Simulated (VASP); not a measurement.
# ThCl4 (I4_1/amd) in VASP: single point with LDA

Aim: the single point of ThCl4 with LDA.

Everything below comes from runs of VASP 6.6.1. Logs are shortened: lines on timing, memory, paths and dates and some standing lists are left out, and cuts for length are marked.

### Step 1. The cell of the first run

The structure is tetragonal, space group I4_1/amd (No. 141). Conventional cell: a = 8.486 Å, b = 8.486 Å, c = 7.465 Å, α = 90.00°, β = 90.00°, γ = 90.00°. Th (site symmetry -4m2) has 8 Cl at 2.72 to 2.90 Å within 3.6 Å. Cl (site symmetry m) has 2 Th at 2.72 to 2.90 Å and 4 Cl at 3.17 to 3.43 Å within 3.6 Å.

### Step 2. Single point, LDA

Contents of INCAR:

```
PREC = Accurate ; ENCUT = 520
EDIFF = 1E-6 ; ISMEAR = 0
SIGMA = 0.01 ; LREAL = False
LASPH = True ; NELM = 100
ALGO = Normal ; ISIF = 2
LWAVE = False ; LCHARG = True
LELF = True ; LVHAR = True
NBANDS = 51 ; LUSENCCL = False
```

Contents of KPOINTS:

```
regular mesh
0
Gamma
  2 2 2
```

Contents of POSCAR:

```
ThCl4
1.0
   -4.2430000000      4.2430000000      3.7325000000
    4.2430000000     -4.2430000000      3.7325000000
    4.2430000000      4.2430000000     -3.7325000000
Th Cl
2 8
Direct
    0.7500000000      0.2500000000      0.5000000000
    0.0000000000      0.0000000000      0.0000000000
    0.2375000000      0.9242000000      0.3133000000
    0.6742000000      0.8609000000      0.1867000000
    0.6109000000      0.9242000000      0.6867000000
    0.6742000000      0.4875000000      0.8133000000
    0.5125000000      0.3258000000      0.1867000000
    0.0758000000      0.7625000000      0.6867000000
    0.1391000000      0.3258000000      0.8133000000
    0.0758000000      0.3891000000      0.3133000000
```

Potentials or basis: VASP PAW LDA potentials, release 64 (Th, Cl).

On the command line:

```console
> cat potpaw_LDA.64/Th/POTCAR potpaw_LDA.64/Cl/POTCAR > POTCAR
> mpirun -np 1 vasp_std > vasp.out
```

OUTCAR:

```text
PREC = Accurate
   ENCUT = 520
   EDIFF = 1E-6
   ISMEAR = 0
   LREAL = False
   LASPH = True
   NELM = 100
   ISIF = 2

 ion  position               nearest neighbor table
   1  0.750  0.250  0.500-   4 2.72   6 2.72   7 2.72   9 2.72   5 2.90   8 2.90  10 2.90   3 2.90

   2  0.000  0.000  0.000-   3 2.72   5 2.72   8 2.72  10 2.72   4 2.90   9 2.90   7 2.90   6 2.90

   3  0.237  0.924  0.313-   2 2.72   1 2.90
   4  0.674  0.861  0.187-   1 2.72   2 2.90
   5  0.611  0.924  0.687-   2 2.72   1 2.90
   6  0.674  0.487  0.813-   1 2.72   2 2.90
   7  0.513  0.326  0.187-   1 2.72   2 2.90
   8  0.076  0.763  0.687-   2 2.72   1 2.90
   9  0.139  0.326  0.813-   1 2.72   2 2.90
  10  0.076  0.389  0.313-   2 2.72   1 2.90

  LATTYP: Found a body centered tetragonal cell.
 ALAT       =     8.4860000000
 C/A-ratio  =     0.8796841857

  Lattice vectors:

 A1 = (  -4.2430000000,   4.2430000000,   3.7325000000)
 A2 = (   4.2430000000,  -4.2430000000,   3.7325000000)
 A3 = (   4.2430000000,   4.2430000000,  -3.7325000000)

Analysis of symmetry for initial positions (statically):
=====================================================================
 Subroutine PRICEL returns:
 Original cell was already a primitive cell.

 Routine SETGRP: Setting up the symmetry group for a
 body centered tetragonal supercell.

 Subroutine GETGRP returns: Found 16 space group operations
 (whereof  8 operations were pure point group operations)
 out of a pool of 16 trial point group operations.

The static configuration has the point symmetry D_2d.
 The point group associated with its full space group is D_4h.

Analysis of symmetry for dynamics (positions and initial velocities):
=====================================================================
 Subroutine PRICEL returns:
 Original cell was already a primitive cell.

 Routine SETGRP: Setting up the symmetry group for a
 body centered tetragonal supercell.

 Subroutine GETGRP returns: Found 16 space group operations
 (whereof  8 operations were pure point group operations)
 out of a pool of 16 trial point group operations.

The dynamic configuration has the point symmetry D_2d.
 The point group associated with its full space group is D_4h.

 Subroutine INISYM returns: Found 16 space group operations
 (whereof  8 operations are pure point group operations),
[... 96 lines left out ...]
   NFREE  =      0    steps in history (QN), initial steepest desc. (CG)
   ISIF   =      2    stress and relaxation
   ISYM   =      2    0-nonsym 1-usesym 2-fastsym
   POTIM  = 0.5000    time-step for ionic-motion
   TEBEG  =    0.0;   TEEND  =   0.0 temperature during run
   PSTRESS=    0.0 pullay stress
   NELECT =      80.0000    total number of electrons
   NUPDOWN=      -1.0000    fix difference up-down
   EMIN   =  10.00;   EMAX   =-10.00  energy-range for DOS
   EFERMI =   0.00;   METHOD = LEGACY
   ISMEAR =     0;   SIGMA  =   0.01  broadening in eV -4-tet -1-fermi 0-gaus
   EFERMI_NEDOS =   21; number of points for ismear=-14 and -15
   IALGO  =     38    algorithm
   IMIX   =      4    mixing-type and parameters
     AMIX     =   0.40;   BMIX     =  1.00
     AMIX_MAG =   1.60;   BMIX_MAG =  1.00
  volume/ion in A,a.u.               =      26.88       181.39
  Fermi-wavevector in a.u.,A,eV,Ry     =   1.093040  2.065547 16.255387  1.194737
  Thomas-Fermi vector in A             =   2.229318
   LORBIT       =      0    0 simple, 1 ext, 2 COOP (PROOUT), +10 PAW based schemes
   GGA     = CA    functional components
   LHFCALC =     F    Hartree Fock is set to
   AEXX    =    0.0000 exact exchange contribution
   IVDW    =     0    specifies the selected vdW correction
   LEPSILON=     F    determine dielectric tensor
   LRPA    =     F    only Hartree local field effects (RPA)
 non-spin polarized calculation
 Gauss-broadening in eV      SIGMA  =   0.01
  energy-cutoff  :      520.00
  volume of cell :      268.79
 maximum number of plane-waves:      7258
 NGX is ok and might be reduce to    54
   NGX = 27   NGY = 27   NGZ = 27

 number of electron      80.0000001 magnetization

 Free energy of the ion-electron system (eV)
  ---------------------------------------------------
  ext. energy  EPLUGINS =         0.00000000
  ---------------------------------------------------
  free energy    TOTEN  =       -56.24276624 eV

  energy without entropy =      -56.24276624  energy(sigma->0) =      -56.24276624

 E-fermi :   1.2893     XC(G=0):  -9.2589

 val. band max:        1.2190269017   @ k =   0.0000   0.0000   0.0000
 cond. band min:       4.8541749694   @ k =   0.5000   0.5000   0.5000
 fundamental gap:      3.6351480678
 Fermi energy:         1.2893243875

 k-point     1 :       0.0000    0.0000    0.0000
  band No.  band energies     occupation
      1     -36.6962      2.00000
      2     -36.6880      2.00000
      3     -15.4560      2.00000
      4     -15.4560      2.00000
      5     -15.1454      2.00000
      6     -14.9387      2.00000
[... 205 lines left out ...]
     50       5.2808      0.00000
     51       5.4397      0.00000

------------------------ aborting loop because EDIFF is reached ----------------------------------------

  FORCE on cell =-STRESS in cart. coord.  units (eV):
  Direction    XX          YY          ZZ          XY          YZ          ZX
  --------------------------------------------------------------------------------------
  -------------------------------------------------------------------------------------
  Total       -3.9157860     -3.9157860     -4.1414477      0.0000000     -0.0000000      0.0000000
  in kB      -23.3412255    -23.3412255    -24.6863506      0.0000000     -0.0000000      0.0000000
  external PRESSURE =     -23.7896006 kB  Pullay stress =       0.0000000 kB

 VOLUME and BASIS-vectors are now :
 -----------------------------------------------------------------------------
  energy-cutoff  :      520.00
  volume of cell :      268.79
      direct lattice vectors                 reciprocal lattice vectors
    -4.243000000  4.243000000  3.732500000     0.000000000  0.117841150  0.133958473
     4.243000000 -4.243000000  3.732500000     0.117841150  0.000000000  0.133958473
     4.243000000  4.243000000 -3.732500000     0.117841150  0.117841150  0.000000000

 POSITION                                       TOTAL-FORCE (eV/Angst)
 -----------------------------------------------------------------------------------
      0.00000      4.24300      1.86625         0.000000     -0.000000      0.000000
      0.00000      0.00000      0.00000         0.000000     -0.000000      0.000000
      4.24300     -1.58434      3.16665         0.000000     -0.021555      0.131264
      1.58434     -0.00000      5.03290         0.021555     -0.000000      0.131264
      4.24300      1.58434      3.16665        -0.000000      0.021555      0.131264
      2.65866      4.24300      1.30040        -0.021555      0.000000      0.131264
     -0.00000      1.58434      2.43210        -0.000000      0.021555     -0.131264
      5.82734      0.00000      0.56585         0.021555     -0.000000     -0.131264
      4.24300      2.65866     -1.30040         0.000000     -0.021555     -0.131264
      2.65866     -0.00000      0.56585        -0.021555      0.000000     -0.131264
 -----------------------------------------------------------------------------------
    total drift:                               -0.000000      0.000000     -0.000000

  FREE ENERGIE OF THE ION-ELECTRON SYSTEM (eV)
  ---------------------------------------------------
  free  energy   TOTEN  =       -56.2427662405 eV

  energy  without entropy=      -56.2427662405  energy(sigma->0) =      -56.24276624
```

stdout:

```text
Offloading initialized ...    1 GPUs detected
 POSCAR found type information on POSCAR ThCl
 POSCAR found :  2 types and      10 ions
 scaLAPACK will be used selectively (only on CPU)
 LDA part: xc-table for (Slater(with rela. corr.)+CA(PZ))
 , standard interpolation
 POSCAR, INCAR and KPOINTS ok, starting setup
 FFT: planning ... GRIDC
 FFT: planning ... GRID_SOFT
 FFT: planning ... GRID
 WAVECAR not read
 entering main loop
```

It took 31 s on 1 × NVIDIA H100 80GB with 1 thread of AMD EPYC 7R13 (Zen 3), shared host; peak memory 1.4 GiB.

What came out:

- Free energy: -56.2428 eV
- Pressure: -2.4 GPa
- Largest force: 0.133 eV/Å
- Band gap on the k mesh: 3.64 eV, indirect (least direct gap 3.64 eV)

Forces in eV/Å, atoms in the order of the input:
```
Th   0.000  0.000  0.000
Th   0.000  0.000  0.000
Cl   0.000 -0.022  0.131
Cl   0.022  0.000  0.131
Cl   0.000  0.022  0.131
Cl  -0.022  0.000  0.131
Cl   0.000  0.022 -0.131
Cl   0.022  0.000 -0.131
Cl   0.000 -0.022 -0.131
Cl  -0.022  0.000 -0.131
```

Caveat: the k points lie up to 0.56 Å⁻¹ apart; spin-orbit coupling is left out, which moves the levels of the heavy elements. LDA gaps usually lie below the measured ones, often by a third to a half.
